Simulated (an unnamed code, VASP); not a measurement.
# Cross-check of Cu15Pd17 (Pd0.52Cu0.48, fcc) between VASP and the unnamed code, part 2 of 2

Aim: how closely do two programs agree when they are given the same cell, functional and k mesh? The cell is invented: As first built, before any earlier steps moved the atoms or strained the cell (in the runner's words): 2x2x2 conventional cells of the Pd type (32 atoms: 15 Cu, 17 Pd); Pd/Cu share their sites, one random draw; start lattice by linear mixing of the end members' cells; atoms moved at random by 0.02 A. It may not be a known or stable phase. Of the first pair: The structure shown is the start of the unnamed-code relaxation below; VASP solves that cell, so the two are compared at the walk's first step.

VASP 6.6.1 and the unnamed code.

So far. Step 3 (VASP: single point, PBE, start cell, pair 1): The run ends at a pressure of 8.76 GPa, with forces up to 1.2 eV/Å.

## 5. The unnamed code: relaxation, PBE

This run makes the geometry at which the two programs are then compared. The cell compared in this pair holds 444.69 Å³, against 425.11 Å³ for the pair before.

The structure compared here is the end of the unnamed-code relaxation.

This is the run of step 2 again, met here at its other cell.

## 6. VASP: single point, PBE, relaxed cell, pair 2

The same cell, functional, mesh and smearing now go to VASP, with its own data sets.

INCAR reads:

```
SYSTEM = Cu15Pd17
PREC = Accurate
ENCUT = 600
EDIFF = 1E-06
NELM = 120
ISMEAR = 1
SIGMA = 0.15
LREAL = Auto
ALGO = Normal
GGA = PE
NBANDS = 196
LASPH = .TRUE.
LORBIT = 11
LWAVE = .FALSE.
LCHARG = .FALSE.
ISIF = 2
GGA_COMPAT = .FALSE.
KPAR = 4
```

POSCAR reads:

```
Cu15Pd17
1.0
    7.6375690000     -0.0195460000      0.0060900000
   -0.0195460000      7.6386780000     -0.0061730000
    0.0060900000     -0.0061730000      7.6223730000
Cu Pd
15 17
Direct
    0.2501300000      0.9985800000      0.2503100000
    0.0052800000      0.9952100000      0.4994300000
    0.0011800000      0.2480400000      0.7452900000
    0.2475800000      0.9942200000      0.7462000000
    0.0044000000      0.5031700000      0.9990600000
    0.2536800000      0.5019100000      0.2549400000
    0.0012200000      0.5000100000      0.4990100000
    0.0031500000      0.7524400000      0.7430400000
    0.2494900000      0.7481400000      0.4989100000
    0.5019200000      0.0007200000      0.9989500000
    0.7535000000      0.2523600000      0.4990000000
    0.4955300000      0.7463400000      0.2518000000
    0.7492900000      0.4999200000      0.2526700000
    0.4965400000      0.5039600000      0.4985900000
    0.4997800000      0.7489700000      0.7477100000
    0.0038200000      0.9980800000      0.9950300000
    0.9983800000      0.2588200000      0.2541800000
    0.2484400000      0.2482400000      0.9978400000
    0.2415500000      0.2471000000      0.5018000000
    0.0100100000      0.7418100000      0.2554200000
    0.2578700000      0.7566100000      0.9990400000
    0.2430400000      0.5088800000      0.7425900000
    0.5009600000      0.2537300000      0.2574700000
    0.7499600000      0.9981700000      0.2544500000
    0.7543700000      0.2530800000      0.9989800000
    0.4895200000      0.9883100000      0.4989700000
    0.4994000000      0.2487100000      0.7435500000
    0.7550300000      0.9997200000      0.7404500000
    0.4993500000      0.5025400000      0.0029600000
    0.7494200000      0.7472800000      0.0001400000
    0.7600900000      0.4971800000      0.7438700000
    0.7482700000      0.7402900000      0.4962100000
```

KPOINTS reads:

```
Automatic mesh
0
Gamma
3 3 3
0 0 0
```

PAW data sets: Cu and Pd (PBE family, release 64).

Run with:

```bash
> mpirun -np 4 vasp_std
```

Log:

```text
[... set-up lines as in an earlier step ...]
 entering main loop
       N       E                     dE             d eps       ncg     rms          rms(c)
DAV:   1     0.461715132900E+04    0.46172E+04   -0.15023E+05  5488   0.275E+03
DAV:   2     0.914194087378E+03   -0.37030E+04   -0.35237E+04  5488   0.712E+02
DAV:   3    -0.247148394971E+02   -0.93891E+03   -0.85196E+03  5492   0.303E+02
DAV:   4    -0.160773241330E+03   -0.13606E+03   -0.11261E+03  8416   0.123E+02
[...]
DAV:  20    -0.147317731674E+03    0.82595E-05   -0.23171E-05  7048   0.729E-02    0.110E-02
DAV:  21    -0.147317730163E+03    0.15109E-05   -0.98865E-06  6516   0.427E-02    0.504E-03
DAV:  22    -0.147317729835E+03    0.32841E-06   -0.28857E-06  3936   0.237E-02
   1 F= -.14731773E+03 E0= -.14732797E+03  d E =0.307168E-01
```

Parts of OUTCAR (step 6):

```text
  Total        0.1257819      0.0902248      0.1126000      0.0289957     -0.0074685      0.0141298
  in kB        0.4531777      0.3250698      0.4056850      0.1044682     -0.0269081      0.0509079
  external PRESSURE =       0.3946442 kB  Pullay stress =       0.0000000 kB

 POSITION                                       TOTAL-FORCE (eV/Angst)
 -----------------------------------------------------------------------------------
      1.89239      7.62140      1.90332        -0.002428      0.004932     -0.004246
      0.02392      7.59890      3.80073        -0.007369      0.003752     -0.006569
      0.00870      1.89007      5.67935        -0.000459      0.000221      0.006796
      1.87602      7.58508      5.68319         0.003380      0.009775      0.006423
      0.02985      3.83730      7.61213        -0.001561     -0.000684     -0.002025
      1.92924      3.82740      1.94169        -0.003745     -0.006497     -0.010211
      0.00258      3.81631      3.80056         0.002183      0.000547     -0.001128
      0.01388      5.74300      5.65910        -0.005966     -0.003422      0.010872
      1.89391      5.70684      3.79978        -0.002373     -0.001287      0.001547
      3.83952     -0.01048      7.61742         0.005674      0.004911      0.000810
      5.75301      1.90989      3.80660        -0.003419     -0.005986     -0.000663
      3.77159      5.68981      1.91772         0.007987      0.002945     -0.006689
      5.71452      3.80252      1.92742         0.000302     -0.000951     -0.006064
      3.78554      3.83680      3.80035         0.000752     -0.007103      0.004151
[...]
-----------------------------------------------------------------------------------
    total drift:                                0.001481      0.017553      0.000396

  FREE ENERGIE OF THE ION-ELECTRON SYSTEM (eV)
  ---------------------------------------------------
  free  energy   TOTEN  =      -147.3177298350 eV

  energy  without entropy=     -147.3484466639  energy(sigma->0) =     -147.32796878

[... 1 part as in an earlier step ...]

[... 2 further parts left out ...]
[key lines of the parts left out:]
E-fermi :   8.2688
```

The run ends at a pressure of 0.04 GPa, with forces up to 0.021 eV/Å.

## 7. Side by side

What differs besides the data sets and the points named for the pairs above, as far as they apply: the data sets hold 591 valence electrons in the unnamed code (on its default PAW (the set named soft_2) files) and 335 in VASP; the cutoff is 420 eV in the unnamed code and 600 eV in VASP (PREC = Accurate, projectors in real space); the unnamed code's pressure holds a Pulay correction, VASP's none. Total energies have different zeros and are not compared.

Both answers:

```csv
quantity,unnamed code,VASP,difference
pressure (GPa),-0.04,0.04,-0.08
```

The largest component of a force difference here is 14 meV/Å.

## 8. Outcome

```yaml
r_m_s_force_difference_single_point_pbe_start_cell_pair_1: 2.3 % of the r.m.s. force
difference_in_pressure_single_point_pbe_relaxed_cell_pair_2: -0.083 GPa
r_m_s_force_difference_single_point_pbe_relaxed_cell_pair_2: 6.1 meV/Å
```

**Reading.** The r.m.s. force difference is 2.3 % of the r.m.s. force (single point, PBE, start cell, pair 1), within the 3 % picked in this series as the mark of a large difference. The data sets hold unlike numbers of valence electrons (591 in the unnamed code and 335 in VASP), so part of the differences may come from the potentials. How closely two codes agree says nothing of how well the functional describes the real material.

[Lines on the potential files, build, host, timing and source positions are cut from VASP's logs without a mark.]

[Logs are printed without paths, hosts, clocks, repeated set-up lines and the standing remarks that a program may print on its own settings, such as how far it seeks lower states.]

[Hosts, paths, dates, database ids (printed as entryN), source tags and the programs' standing remarks are cut or masked in the printed files.]

[VASP runs that did not converge can be left out without a line of their own.]
